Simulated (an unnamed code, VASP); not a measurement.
## Cross-check of RbBr between VASP and the unnamed code

Aim: how closely do two programs agree when they are given the same cell, functional and k mesh?

Method: plane waves, with VASP 6.6.1 beside it; dielectric response at PBE, single point at r2SCAN and single point at LDA, in the unnamed code.

The database entry behind the starting cell differs from later determinations by our own check (about 0.5 % short), so it need not match the best structure at ambient conditions.

## Step 1: The starting structure

It takes space group Fm-3m (No. 225, cubic). The conventional cell has a = 6.854 Å, b = 6.854 Å, c = 6.854 Å, α = 90.00°, β = 90.00°, γ = 90.00°. Nearest to Rb lie 6 Br at 3.43 Å. Br has 6 Rb at 3.43 Å nearest. Farther neighbours and most contacts between anions are not listed.

## Step 2: VASP: dielectric response, PBE

The response to a field tests empty states and converges slowly with the mesh.

Lines of VASP's logs that name or quote its potential files are left out.

The input, INCAR:

```
SYSTEM = RbBr
PREC = Accurate
ENCUT = 400
EDIFF = 1E-08
NELM = 100
ISMEAR = 0
SIGMA = 0.01
LREAL = .FALSE.
ALGO = Normal
GGA = PE
NBANDS = 14
LWAVE = .FALSE.
LCHARG = .FALSE.
KPAR = 4
LEPSILON = .TRUE.
```

The input, POSCAR:

```
RbBr
1.0
    0.0000000000      3.4270000000      3.4270000000
    3.4270000000      0.0000000000      3.4270000000
    3.4270000000      3.4270000000      0.0000000000
Rb Br
1 1
Direct
    0.0000000000      0.0000000000      0.0000000000
    0.5000000000      0.5000000000      0.5000000000
```

The input, KPOINTS:

```
Automatic mesh
0
Gamma
9 9 9
0 0 0
```

The projector-augmented-wave data sets are Rb_sv and Br (PBE family, release 64).

Launch:

```sh
> mpirun -np 4 vasp_std
```

Numbers of over 12 decimals in the logs are rounded to 6 here.

What it wrote:

```text
[banner, memory and clock lines left out]
running    4 mpi-ranks, on    1 nodes
 distrk:  each k-point on    1 cores,    4 groups
 distr:  one band on    1 cores,    1 groups

 POSCAR found type information on POSCAR RbBr
 POSCAR found :  2 types and       2 ions
 LDA part: xc-table for (Slater+PW92), standard interpolation
 POSCAR, INCAR and KPOINTS ok, starting setup
 FFT: planning ... GRIDC
 FFT: planning ... GRID_SOFT
 FFT: planning ... GRID
 WAVECAR not read
 entering main loop
       N       E                     dE             d eps       ncg     rms          rms(c)
DAV:   1     0.757483351132E+02    0.75748E+02   -0.57583E+03   980   0.793E+02
DAV:   2    -0.120418771686E+01   -0.76953E+02   -0.70712E+02  1380   0.160E+02
DAV:   3    -0.618636086644E+01   -0.49822E+01   -0.49612E+01  1304   0.425E+01
DAV:   4    -0.631401838515E+01   -0.12766E+00   -0.12763E+00  1410   0.645E+00
DAV:   5    -0.631517151168E+01   -0.11531E-02   -0.11531E-02  1322   0.575E-01    0.287E+00
DAV:   6    -0.610091127390E+01    0.21426E+00   -0.29238E-01  1202   0.250E+00    0.192E+00
DAV:   7    -0.608458930112E+01    0.16322E-01   -0.13621E-01  1268   0.181E+00    0.957E-01
DAV:   8    -0.609616426079E+01   -0.11575E-01   -0.14357E-02  1056   0.716E-01    0.978E-02
DAV:   9    -0.609672764920E+01   -0.56339E-03   -0.75632E-04  1324   0.143E-01    0.680E-02
DAV:  10    -0.609715114549E+01   -0.42350E-03   -0.51147E-04   992   0.131E-01    0.213E-02
DAV:  11    -0.609715624000E+01   -0.50945E-05   -0.33484E-05  1268   0.316E-02    0.110E-02
DAV:  12    -0.609716076363E+01   -0.45236E-05   -0.10480E-05  1004   0.186E-02    0.161E-03
DAV:  13    -0.609716098007E+01   -0.21644E-06   -0.33880E-07  1376   0.329E-03    0.258E-03
DAV:  14    -0.609716097292E+01    0.71514E-08   -0.26414E-07  1010   0.269E-03    0.683E-04
DAV:  15    -0.609716097259E+01    0.33333E-09   -0.91405E-09   974   0.652E-04
   1 F= -.60971610E+01 E0= -.60971610E+01  d E =-.143438E-44
 Linear response reoptimize wavefunctions to high precision
DAV:   1    -0.609716096473E+01    0.78617E-08   -0.28717E-09  1174   0.290E-04
DAV:   2    -0.609716096473E+01    0.13642E-11   -0.80653E-11   562   0.678E-05
 Linear response G [H, r] |phi>, progress :
  Direction:   1
       N       E                     dE             d eps       ncg     rms
RMM:   1    -0.592809148412E+02   -0.59281E+02    0.35007E+02  1960   0.843E+01
RMM:   2    -0.616542543656E+02   -0.23733E+01   -0.72504E+00  1909   0.150E+01
RMM:   3    -0.618653171614E+02   -0.21106E+00   -0.13342E+00  2137   0.374E+00
RMM:   4    -0.619041350007E+02   -0.38818E-01   -0.28337E-01  2305   0.144E+00
RMM:   5    -0.619090783879E+02   -0.49434E-02   -0.66240E-02  2276   0.584E-01
RMM:   6    -0.619099882646E+02   -0.90988E-03   -0.21398E-02  2358   0.279E-01
RMM:   7    -0.619102833771E+02   -0.29511E-03    0.89097E-03  2329   0.139E-01
RMM:   8    -0.619103882957E+02   -0.10492E-03    0.58499E-03  2336   0.619E-02
RMM:   9    -0.619104103753E+02   -0.22080E-04    0.38289E-03  2286   0.284E-02
RMM:  10    -0.619104161686E+02   -0.57934E-05    0.18176E-03  2241   0.137E-02
RMM:  11    -0.619104173543E+02   -0.11857E-05    0.12895E-03  2186   0.747E-03
RMM:  12    -0.619104180692E+02   -0.71488E-06    0.12765E-03  2013   0.421E-03
RMM:  13    -0.619104178925E+02    0.17666E-06    0.97283E-04  1702   0.247E-03
RMM:  14    -0.619104181872E+02   -0.29465E-06    0.83097E-04  1445   0.161E-03
RMM:  15    -0.619104179859E+02    0.20133E-06    0.78108E-04  1336   0.112E-03
RMM:  16    -0.619104181772E+02   -0.19139E-06    0.75351E-04  1242   0.859E-04
RMM:  17    -0.619104180108E+02    0.16641E-06    0.76081E-04  1161   0.705E-04
RMM:  18    -0.619104181438E+02   -0.13298E-06    0.75615E-04  1106   0.613E-04
RMM:  19    -0.619104179956E+02    0.14820E-06    0.76521E-04  1079   0.553E-04
RMM:  20    -0.619104180985E+02   -0.10284E-06    0.75778E-04  1043   0.518E-04
RMM:  21    -0.619104179946E+02    0.10384E-06    0.76080E-04  1003   0.493E-04
RMM:  22    -0.619104181013E+02   -0.10673E-06    0.75550E-04   963   0.478E-04
RMM:  23    -0.619104179767E+02    0.12465E-06    0.76052E-04   894   0.467E-04
RMM:  24    -0.619104180906E+02   -0.11391E-06    0.75405E-04   849   0.461E-04
 Linear response G [H, r] |phi>, progress :
  Direction:   2
       N       E                     dE             d eps       ncg     rms
RMM:   1    -0.560089482044E+02   -0.56009E+02    0.37719E+02  1991   0.855E+01
RMM:   2    -0.584381265473E+02   -0.24292E+01   -0.59959E+00  1913   0.151E+01
RMM:   3    -0.585918086857E+02   -0.15368E+00   -0.90515E-01  2158   0.344E+00
RMM:   4    -0.586213034732E+02   -0.29495E-01   -0.20749E-01  2324   0.127E+00
RMM:   5    -0.586251177325E+02   -0.38143E-02   -0.59332E-02  2312   0.525E-01
RMM:   6    -0.586258783328E+02   -0.76060E-03   -0.19181E-02  2398   0.254E-01
RMM:   7    -0.586261690639E+02   -0.29073E-03    0.42942E-03  2352   0.119E-01
[...]
RMM:  14    -0.588106995855E+02   -0.79732E-07    0.36397E-04  1294   0.189E-03
RMM:  15    -0.588106998671E+02   -0.28159E-06    0.20291E-04  1167   0.119E-03
RMM:  16    -0.588107002160E+02   -0.34888E-06    0.53297E-04  1096   0.782E-04
RMM:  17    -0.588106996443E+02    0.57170E-06    0.47959E-04  1045   0.537E-04
RMM:  18    -0.588107002855E+02   -0.64118E-06    0.46919E-04  1010   0.387E-04
[...]
RMM:  11    -0.395163934483E+00    0.54555E-08   -0.18058E-06  1600   0.679E-05
RMM:  12    -0.395163928940E+00    0.55431E-08   -0.29174E-07  1261   0.459E-05
RMM:  13    -0.395163925602E+00    0.33381E-08    0.22098E-09  1112   0.430E-05
 change of polarisation eV/A/(eV/A) component  2 :     0.080     0.790    -0.060
 dielectric tensor                  component  2 :     0.181     2.777    -0.135
 Linear response to external field (no local field effect), progress :
  Direction:   3
       N       E                     dE             d eps       ncg     rms          rms(c)
RMM:   1    -0.350055664630E+00   -0.35006E+00   -0.68481E-01  2131   0.264E+00
RMM:   2    -0.358170020165E+00   -0.81144E-02   -0.34325E-02  1986   0.607E-01
RMM:   3    -0.359901853356E+00   -0.17318E-02   -0.25529E-03  2140   0.163E-01
RMM:   4    -0.360066740718E+00   -0.16489E-03   -0.30392E-04  2216   0.520E-02
RMM:   5    -0.360086237649E+00   -0.19497E-04   -0.42233E-05  2153   0.185E-02
RMM:   6    -0.360088894995E+00   -0.26573E-05   -0.44654E-06  2071   0.686E-03
RMM:   7    -0.360089312377E+00   -0.41738E-06   -0.43906E-05  2062   0.294E-03
RMM:   8    -0.360089387505E+00   -0.75128E-07   -0.40288E-06  2022   0.104E-03
RMM:   9    -0.360089395699E+00   -0.81942E-08   -0.67278E-06  1852   0.367E-04
RMM:  10    -0.360089396898E+00   -0.11994E-08   -0.68270E-07  1672   0.139E-04
RMM:  11    -0.360089391974E+00    0.49239E-08   -0.56159E-07  1360   0.641E-05
RMM:  12    -0.360089389396E+00    0.25788E-08    0.18552E-08  1184   0.451E-05
 change of polarisation eV/A/(eV/A) component  3 :     0.043    -0.060     0.720
 dielectric tensor                  component  3 :     0.097    -0.135     2.619
 Linear response to external field, progress :
  Direction:   1
       N       E                     dE             d eps       ncg     rms          rms(c)
RMM:   1    -0.392467987182E+00   -0.39247E+00   -0.88077E-01  4664   0.275E+00
RMM:   2    -0.402190861529E+00   -0.97229E-02   -0.39003E-02  4340   0.661E-01    0.138E+00
RMM:   3    -0.358905096439E+00    0.43286E-01   -0.73061E-02  3914   0.124E+00    0.671E-01
RMM:   4    -0.374950651451E+00   -0.16046E-01   -0.58359E-02  3857   0.107E+00    0.179E-01
RMM:   5    -0.393948211731E+00   -0.18998E-01   -0.26201E-03  4065   0.305E-01    0.227E-02
RMM:   6    -0.395556981338E+00   -0.16088E-02   -0.48232E-04  4673   0.827E-02    0.111E-02
RMM:   7    -0.396342189657E+00   -0.78521E-03   -0.59235E-05  4402   0.310E-02    0.495E-03
RMM:   8    -0.396481290818E+00   -0.13910E-03   -0.33284E-05  4599   0.129E-02    0.171E-03
RMM:   9    -0.396533270830E+00   -0.51980E-04   -0.10308E-05  5048   0.463E-03    0.787E-04
RMM:  10    -0.396537222535E+00   -0.39517E-05   -0.81746E-06  4784   0.171E-03    0.336E-04
RMM:  11    -0.396534795857E+00    0.24267E-05    0.57821E-07  4796   0.747E-04    0.580E-05
RMM:  12    -0.396534762822E+00    0.33035E-07   -0.31216E-07  4859   0.276E-04    0.372E-05
RMM:  13    -0.396534498222E+00    0.26460E-06    0.39515E-08  3875   0.107E-04    0.107E-05
RMM:  14    -0.396534369969E+00    0.12825E-06    0.28172E-08  2999   0.546E-05    0.881E-06
 change of polarisation eV/A/(eV/A) component  1 :     0.688     0.049     0.018
 dielectric tensor                  component  1 :     2.546     0.110     0.040
 Linear response to external field, progress :
  Direction:   2
       N       E                     dE             d eps       ncg     rms          rms(c)
RMM:   1    -0.392489889104E+00   -0.39249E+00   -0.88099E-01  4680   0.275E+00
RMM:   2    -0.402194184368E+00   -0.97043E-02   -0.38930E-02  4352   0.664E-01    0.138E+00
RMM:   3    -0.358903225686E+00    0.43291E-01   -0.73024E-02  3922   0.124E+00    0.671E-01
RMM:   4    -0.374963948159E+00   -0.16061E-01   -0.58584E-02  3864   0.107E+00    0.179E-01
RMM:   5    -0.393936766754E+00   -0.18973E-01   -0.26228E-03  4080   0.306E-01    0.224E-02
RMM:   6    -0.395554503437E+00   -0.16177E-02   -0.48386E-04  4690   0.834E-02    0.112E-02
RMM:   7    -0.396340771129E+00   -0.78627E-03   -0.49494E-05  4429   0.313E-02    0.500E-03
RMM:   8    -0.396480079092E+00   -0.13931E-03   -0.31647E-05  4660   0.130E-02    0.164E-03
RMM:   9    -0.396534191926E+00   -0.54113E-04   -0.84246E-06  5042   0.463E-03    0.763E-04
RMM:  10    -0.396537139734E+00   -0.29478E-05   -0.89465E-06  4830   0.173E-03    0.295E-04
RMM:  11    -0.396534747705E+00    0.23920E-05   -0.10432E-07  4863   0.743E-04    0.515E-05
RMM:  12    -0.396534775996E+00   -0.28291E-07   -0.63146E-08  4863   0.279E-04    0.346E-05
RMM:  13    -0.396534507933E+00    0.26806E-06   -0.21620E-07  3949   0.107E-04    0.107E-05
RMM:  14    -0.396534392859E+00    0.11507E-06    0.88365E-08  3050   0.552E-05    0.747E-06
 change of polarisation eV/A/(eV/A) component  2 :     0.031     0.688    -0.011
 dielectric tensor                  component  2 :     0.069     2.546    -0.024
 Linear response to external field, progress :
  Direction:   3
       N       E                     dE             d eps       ncg     rms          rms(c)
RMM:   1    -0.392489411855E+00   -0.39249E+00   -0.88098E-01  4680   0.275E+00
RMM:   2    -0.402194491157E+00   -0.97051E-02   -0.38931E-02  4354   0.664E-01    0.138E+00
RMM:   3    -0.358903201974E+00    0.43291E-01   -0.73026E-02  3923   0.124E+00    0.671E-01
RMM:   4    -0.374962911744E+00   -0.16060E-01   -0.58570E-02  3864   0.107E+00    0.179E-01
RMM:   5    -0.393938470981E+00   -0.18976E-01   -0.26239E-03  4084   0.306E-01    0.224E-02
RMM:   6    -0.395555600403E+00   -0.16171E-02   -0.48389E-04  4692   0.835E-02    0.112E-02
RMM:   7    -0.396339913287E+00   -0.78431E-03   -0.55393E-05  4426   0.313E-02    0.500E-03
RMM:   8    -0.396480912463E+00   -0.14100E-03   -0.18832E-05  4642   0.130E-02    0.165E-03
RMM:   9    -0.396533873556E+00   -0.52961E-04    0.17907E-06  5056   0.469E-03    0.775E-04
RMM:  10    -0.396537358826E+00   -0.34853E-05   -0.77461E-06  4831   0.174E-03    0.324E-04
RMM:  11    -0.396534744253E+00    0.26146E-05    0.17616E-06  4826   0.750E-04    0.511E-05
RMM:  12    -0.396534795321E+00   -0.51068E-07   -0.70679E-07  4917   0.278E-04    0.359E-05
RMM:  13    -0.396534518941E+00    0.27638E-06    0.24139E-07  3934   0.106E-04    0.109E-05
RMM:  14    -0.396534394860E+00    0.12408E-06    0.19205E-09  3064   0.549E-05    0.779E-06
 change of polarisation eV/A/(eV/A) component  3 :    -0.001     0.021     0.688
 dielectric tensor                  component  3 :    -0.002     0.046     2.546
 Born effective charges drift removed
```

From OUTCAR (step 2):

```text
ion  position               nearest neighbor table
   1  0.000  0.000  0.000-   2 3.43   2 3.43   2 3.43   2 3.43   2 3.43   2 3.43
   2  0.500  0.500  0.500-   1 3.43   1 3.43   1 3.43   1 3.43   1 3.43   1 3.43

  LATTYP: Found a face centered cubic cell.
 ALAT       =     6.8540000000

 Subroutine GETGRP returns: Found 48 space group operations
 (whereof 48 operations were pure point group operations)

The static configuration has the point symmetry O_h .

 Found     35 irreducible k-points:

   k-points           NKPTS =     35   k-points in BZ     NKDIM =     35   number of bands    NBANDS=     14

   dimension x,y,z NGX =    32 NGY =   32 NGZ =   32
   dimension x,y,z NGXF=    64 NGYF=   64 NGZF=   64

   ENCUT  =  400.0 eV  29.40 Ry    5.42 a.u.   7.90  7.90  7.90*2*pi/ulx,y,z

   NELECT =      16.0000    total number of electrons

 k-points in reciprocal lattice and weights: Automatic mesh
   0.00000000  0.00000000  0.00000000       0.001
   0.11111111  0.00000000  0.00000000       0.011
   0.22222222  0.00000000  0.00000000       0.011
   0.33333333  0.00000000  0.00000000       0.011
   0.44444444  0.00000000  0.00000000       0.011
   0.11111111  0.11111111  0.00000000       0.008
   0.22222222  0.11111111  0.00000000       0.033
   0.33333333  0.11111111  0.00000000       0.033
   0.44444444  0.11111111  0.00000000       0.033
[...]
-0.33333333  0.44444444  0.11111111       0.033
  -0.33333333  0.44444444  0.22222222       0.033

 average (electrostatic) potential at core
       1 -38.4601       2 -64.7008

  Total        0.5039795      0.5039795      0.5039795      0.0000000      0.0000000     -0.0000000
  in kB       10.0311599     10.0311599     10.0311599      0.0000000      0.0000000     -0.0000000
  external PRESSURE =      10.0311599 kB  Pullay stress =       0.0000000 kB

  energy-cutoff  :      400.00
  volume of cell :       80.50
      direct lattice vectors                 reciprocal lattice vectors
     0.000000000  3.427000000  3.427000000    -0.145900204  0.145900204  0.145900204
     3.427000000  0.000000000  3.427000000     0.145900204 -0.145900204  0.145900204
     3.427000000  3.427000000  0.000000000     0.145900204  0.145900204 -0.145900204

 POSITION                                       TOTAL-FORCE (eV/Angst)
 -----------------------------------------------------------------------------------
      0.00000      0.00000      0.00000         0.000000      0.000000      0.000000
      3.42700      3.42700      3.42700        -0.000000     -0.000000     -0.000000
 -----------------------------------------------------------------------------------
    total drift:                                0.000000     -0.000000     -0.000000

 MACROSCOPIC STATIC DIELECTRIC TENSOR (including local field effects in DFT)
 ------------------------------------------------------
           2.545880     0.000000    -0.000000
           0.000000     2.545880    -0.000000
           0.000000     0.000000     2.545880
 ------------------------------------------------------

 PIEZOELECTRIC TENSOR (including local field effects)  for field in x, y, z        (C/m^2)
          XX          YY          ZZ          XY          YZ          ZX
  --------------------------------------------------------------------------------
  x     0.00000     0.00000     0.00000     0.00000     0.00000     0.00000
  y     0.00000     0.00000     0.00000     0.00000     0.00000     0.00000
  z     0.00000     0.00000     0.00000     0.00000     0.00000     0.00000

 BORN EFFECTIVE CHARGES (including local field effects) (in |e|, cummulative output)
 ---------------------------------------------------------------------------------
 ion    1
    1     1.15492     0.00000     0.00000
    2     0.00000     1.15492     0.00000
    3     0.00000     0.00000     1.15492
 ion    2
    1    -1.15492     0.00000     0.00000
    2     0.00000    -1.15492     0.00000
    3     0.00000     0.00000    -1.15492
```

(Continued in part 2 of 2.)

[Lines on the potential files, build, host, timing and source positions are cut from VASP's logs without a mark.]

[Logs are printed without paths, hosts, clocks, repeated set-up lines and the standing remarks that a program may print on its own settings, such as how far it seeks lower states.]

[Hosts, paths, dates, database ids (printed as entryN), source tags and the programs' standing remarks are cut or masked in the printed files.]
